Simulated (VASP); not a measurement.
# PdPt (R-3m) in VASP: notebook, part 2 of 2

VASP 6.6.1. Earlier steps stand in the parts before.

## Step 3: Single point, PBEsol

This run uses another cell than the first one, of 14.31 Å³/atom.

File INCAR:

```
  ALGO = Normal
  EDIFF = 1E-6
  ENCUT = 520
  GGA = PS
  ISIF = 2
  ISMEAR = -1
  LASPH = T
  LCHARG = F
  LREAL = F
  LWAVE = F
  NBANDS = 17
  NELM = 100
  PREC = Accurate
  SIGMA = 0.1
```

File KPOINTS:

```
k-points
0
Gamma
  12 12 12
```

File POSCAR:

```
PdPt
1.0
    1.3583565472      0.7842475774      4.4778082221
   -1.3583565472      0.7842475774      4.4778082221
    0.0000000000     -1.5684951547      4.4778082221
Pd Pt
1 1
Direct
    0.0000000000      0.0000000000      0.0000000000
    0.5000000000      0.5000000000      0.5000000000
```

Potentials or basis: VASP PAW PBE potentials, release 64 (Pd, Pt).

Started as:

```console
> cat potpaw_PBE.64/Pd/POTCAR potpaw_PBE.64/Pt/POTCAR > POTCAR
> mpirun -np 1 vasp_std > vasp.out
```

OUTCAR:

```text
EDIFF = 1E-6
   ENCUT = 520
   GGA = PS
   ISIF = 2
   ISMEAR = -1
   LASPH = T
   LREAL = F
   NELM = 100
   PREC = Accurate

 ion  position               nearest neighbor table
   1  0.000  0.000  0.000-   2 2.73   2 2.73   2 2.73   2 2.73   2 2.73   2 2.73
   2  0.500  0.500  0.500-   1 2.73   1 2.73   1 2.73   1 2.73   1 2.73   1 2.73

  LATTYP: Found a trigonal (rhomboedric) cell.
 ALAT       =     4.7445698694
 COS(alpha) =     0.8360679349

  Lattice vectors:

 A1 = (   1.3583565472,   0.7842475774,   4.4778082221)
 A2 = (  -1.3583565472,   0.7842475774,   4.4778082221)
 A3 = (   0.0000000000,  -1.5684951547,   4.4778082221)

Analysis of symmetry for initial positions (statically):
=====================================================================
 Subroutine PRICEL returns:
 Original cell was already a primitive cell.

 Routine SETGRP: Setting up the symmetry group for a
 trigonal (rhombohedral) supercell.

 Subroutine GETGRP returns: Found 12 space group operations
 (whereof 12 operations were pure point group operations)
 out of a pool of 12 trial point group operations.

The static configuration has the point symmetry D_3d.

Analysis of symmetry for dynamics (positions and initial velocities):
=====================================================================
 Subroutine PRICEL returns:
 Original cell was already a primitive cell.

 Routine SETGRP: Setting up the symmetry group for a
 trigonal (rhombohedral) supercell.

 Subroutine GETGRP returns: Found 12 space group operations
 (whereof 12 operations were pure point group operations)
 out of a pool of 12 trial point group operations.

The dynamic configuration has the point symmetry D_3d.

[... 110 lines left out ...]
   NUPDOWN=      -1.0000    fix difference up-down
   EMIN   =  10.00;   EMAX   =-10.00  energy-range for DOS
   EFERMI =   0.00;   METHOD = LEGACY
   ISMEAR =    -1;   SIGMA  =   0.10  broadening in eV -4-tet -1-fermi 0-gaus
   EFERMI_NEDOS =   21; number of points for ismear=-14 and -15
   IALGO  =     38    algorithm
   IMIX   =      4    mixing-type and parameters
     AMIX     =   0.40;   BMIX     =  1.00
     AMIX_MAG =   1.60;   BMIX_MAG =  1.00
  volume/ion in A,a.u.               =      14.31        96.57
  Fermi-wavevector in a.u.,A,eV,Ry     =   1.452748  2.745295 28.714776  2.110477
  Thomas-Fermi vector in A             =   2.570094
   LORBIT       =      0    0 simple, 1 ext, 2 COOP (PROOUT), +10 PAW based schemes
   GGA     = PS    functional components
   LHFCALC =     F    Hartree Fock is set to
   AEXX    =    0.0000 exact exchange contribution
   IVDW    =     0    specifies the selected vdW correction
   LEPSILON=     F    determine dielectric tensor
   LRPA    =     F    only Hartree local field effects (RPA)
 non-spin polarized calculation
  energy-cutoff  :      520.00
  volume of cell :       28.62
 maximum number of plane-waves:       783
   NGX = 17   NGY = 17   NGZ = 17

 number of electron      20.0000001 magnetization

 Free energy of the ion-electron system (eV)
  ---------------------------------------------------
  ext. energy  EPLUGINS =         0.00000000
  ---------------------------------------------------
  free energy    TOTEN  =       -13.05165735 eV

  energy without entropy =      -12.94726456  energy(sigma->0) =      -12.99946096

 E-fermi :  11.1331     XC(G=0): -13.7622

 val. band max:       11.1327363479   @ k =   0.0000   0.0000   0.0000
 cond. band min:      11.1405690577   @ k =  -0.2500   0.4167   0.1667
 fundamental gap:      0.0078327097
 Fermi energy:        11.1331091008

 k-point     1 :       0.0000    0.0000    0.0000
  band No.  band energies     occupation
      1       1.6259      2.00000
      2       4.5574      2.00000
      3       7.2768      2.00000
      4       7.2768      2.00000
      5       7.5671      2.00000
      6       7.8365      2.00000
[... 457 lines left out ...]
      4       6.5901      2.00000
      5       7.3429      2.00000
      6       7.4607      2.00000
[... 9 lines left out ...]
     16      24.9567      0.00000
     17      25.2150      0.00000

 [... further k-points ...]

------------------------ aborting loop because EDIFF is reached ----------------------------------------

  FORCE on cell =-STRESS in cart. coord.  units (eV):
  Direction    XX          YY          ZZ          XY          YZ          ZX
  --------------------------------------------------------------------------------------
  -------------------------------------------------------------------------------------
  Total        1.4594757      1.4594759      1.3491401      0.0000000      0.0000000      0.0000000
  in kB       81.7003189     81.7003312     75.5238143      0.0000000      0.0000000      0.0000000
  external PRESSURE =      79.6414881 kB  Pullay stress =       0.0000000 kB

 VOLUME and BASIS-vectors are now :
 -----------------------------------------------------------------------------
  energy-cutoff  :      520.00
  volume of cell :       28.62
      direct lattice vectors                 reciprocal lattice vectors
     1.358356547  0.784247577  4.477808222     0.368091869  0.212517924  0.074441181
    -1.358356547  0.784247577  4.477808222    -0.368091869  0.212517924  0.074441181
     0.000000000 -1.568495155  4.477808222     0.000000000 -0.425035847  0.074441181

 POSITION                                       TOTAL-FORCE (eV/Angst)
 -----------------------------------------------------------------------------------
      0.00000      0.00000      0.00000         0.000000      0.000000      0.000000
      0.00000      0.00000      6.71671        -0.000000     -0.000000     -0.000000
 -----------------------------------------------------------------------------------
    total drift:                                0.000000     -0.000000      0.000000

  FREE ENERGIE OF THE ION-ELECTRON SYSTEM (eV)
  ---------------------------------------------------
  free  energy   TOTEN  =       -13.0516573537 eV

  energy  without entropy=      -12.9472645606  energy(sigma->0) =      -12.99946096
```

OSZICAR:

```text
N       E                     dE             d eps       ncg     rms          rms(c)
DAV:   1     0.106198402190E+03    0.10620E+03   -0.10041E+04  6426   0.113E+03
DAV:   2    -0.121302065798E+02   -0.11833E+03   -0.11222E+03  6940   0.255E+02
DAV:   3    -0.140444338344E+02   -0.19142E+01   -0.18992E+01  7725   0.343E+01
DAV:   4    -0.140570229616E+02   -0.12589E-01   -0.12587E-01  7559   0.281E+00
DAV:   5    -0.140571903022E+02   -0.16734E-03   -0.16734E-03  7676   0.319E-01    0.170E+01
DAV:   6    -0.135223616634E+02    0.53483E+00   -0.57796E+00  6777   0.195E+01    0.120E+01
DAV:   7    -0.134184391107E+02    0.10392E+00   -0.72449E+00  6741   0.224E+01    0.737E+00
DAV:   8    -0.130634329544E+02    0.35501E+00   -0.68469E-01  6686   0.103E+01    0.199E+00
DAV:   9    -0.130581605491E+02    0.52724E-02   -0.11907E-01  7525   0.323E+00    0.999E-01
DAV:  10    -0.130517967360E+02    0.63638E-02   -0.37351E-02  6901   0.185E+00    0.167E-01
DAV:  11    -0.130516658191E+02    0.13092E-03   -0.57364E-04  7056   0.214E-01    0.557E-02
DAV:  12    -0.130516568595E+02    0.89595E-05   -0.52480E-05  7302   0.565E-02    0.107E-02
DAV:  13    -0.130516573537E+02   -0.49417E-06   -0.59042E-06  7022   0.231E-02
   1 F= -.13051657E+02 E0= -.12999461E+02  d E =-.104393E+00
```

Wall time 3.2 min (1 thread of Intel Xeon 8259CL, shared host); peak memory 0.28 GiB.

Results:

* Free energy: -13.0517 eV
* Pressure: 8.0 GPa
* Band gap on the k mesh: zero (bands 10 and 11 overlap by 1.71 eV)

Caveat: the cell stands under pressure; the PAW data sets were made with another functional, which shifts forces and pressure a little; spin-orbit coupling is left out, which moves the levels of the heavy elements.

## Step 4: Single point, PBEsol

This run uses another cell than the first one, of 14.71 Å³/atom.

File INCAR:

```
SYSTEM = PdPt
PREC = Accurate
ENCUT = 520
EDIFF = 1E-6
ISMEAR = -1
SIGMA = 0.1
LREAL = .FALSE.
LASPH = .TRUE.
NELM = 80
ALGO = Normal
ISIF = 2
LWAVE = .FALSE.
LCHARG = .FALSE.
GGA = PS
NBANDS = 17
```

File KPOINTS:

```
Automatic mesh
0
G
  12 12 12
  0 0 0
```

File POSCAR:

```
PdPt
1.0
    1.3709931478      0.7915433226      4.5194646442
   -1.3709931478      0.7915433226      4.5194646442
    0.0000000000     -1.5830866453      4.5194646442
Pd Pt
1 1
Direct
    0.0000000000      0.0000000000      0.0000000000
    0.5000000000      0.5000000000      0.5000000000
```

Started as:

```console
> cat potpaw_PBE.64/Pd/POTCAR potpaw_PBE.64/Pt/POTCAR > POTCAR
> mpirun -np 1 vasp_std > vasp.out
```

Wall time 3.7 min (1 thread of Intel Xeon 8259CL, shared host); peak memory 0.28 GiB.

Results (log left out):

```
Free energy            : -13.0733 eV
Pressure               : 0.5 GPa
Band gap on the k mesh : zero (bands 10 and 11 overlap by 1.63 eV)
```

Stress tensor (GPa, compression positive):
```
0.60 0.00 0.00
0.00 0.60 0.00
0.00 0.00 0.29
```

Levels at points of the mesh, in eV from the Fermi level:
| k point | band 7 | band 8 | band 9 | band 10 | band 11 | band 12 | band 13 | band 14 |
| --- | --- | --- | --- | --- | --- | --- | --- | --- |
| (0.00, 0.00, 0.00) | -3.15 | -1.45 | -1.45 | 0.00 | 0.00 | 0.05 | 6.59 | 15.01 |
| (0.50, 0.00, 0.00) | -1.94 | -1.89 | -0.06 | 0.37 | 2.96 | 3.68 | 8.28 | 8.43 |
| (0.50, 0.50, 0.00) | -0.07 | 0.06 | 0.12 | 0.42 | 0.48 | 2.49 | 6.41 | 10.35 |
| (0.50, 0.50, 0.50) | -2.76 | -2.76 | -1.33 | -1.33 | -1.17 | -1.17 | 13.36 | 14.27 |

Caveat: the PAW data sets were made with another functional, which shifts forces and pressure a little; spin-orbit coupling is left out, which moves the levels of the heavy elements.

## Step 5: The runs side by side

| cell | gap on the mesh (eV) | pressure (GPa) |
| --- | --- | --- |
| a = 4.700 Å, angles 33.3°, 2 atoms | none | 16.9 |
| a = 4.745 Å, angles 33.3°, 2 atoms | none | 8.0 |
| a = 4.789 Å, angles 33.3°, 2 atoms | none | 0.5 |

Alike in all rows: task single point; level PBEsol; potentials or basis VASP PAW PBE potentials, release 64 (Pd, Pt); no spin polarisation; k mesh 12 × 12 × 12; cutoff (eV) 520; smearing fermi-dirac 0.1 eV.

Caveats: the PAW data sets were made with another functional, which shifts forces and pressure a little; spin-orbit coupling is left out, which moves the levels of the heavy elements; the cell stands under pressure (at least some runs).

Total energies depend on the potentials used, so only differences within one code and one set of settings carry meaning.
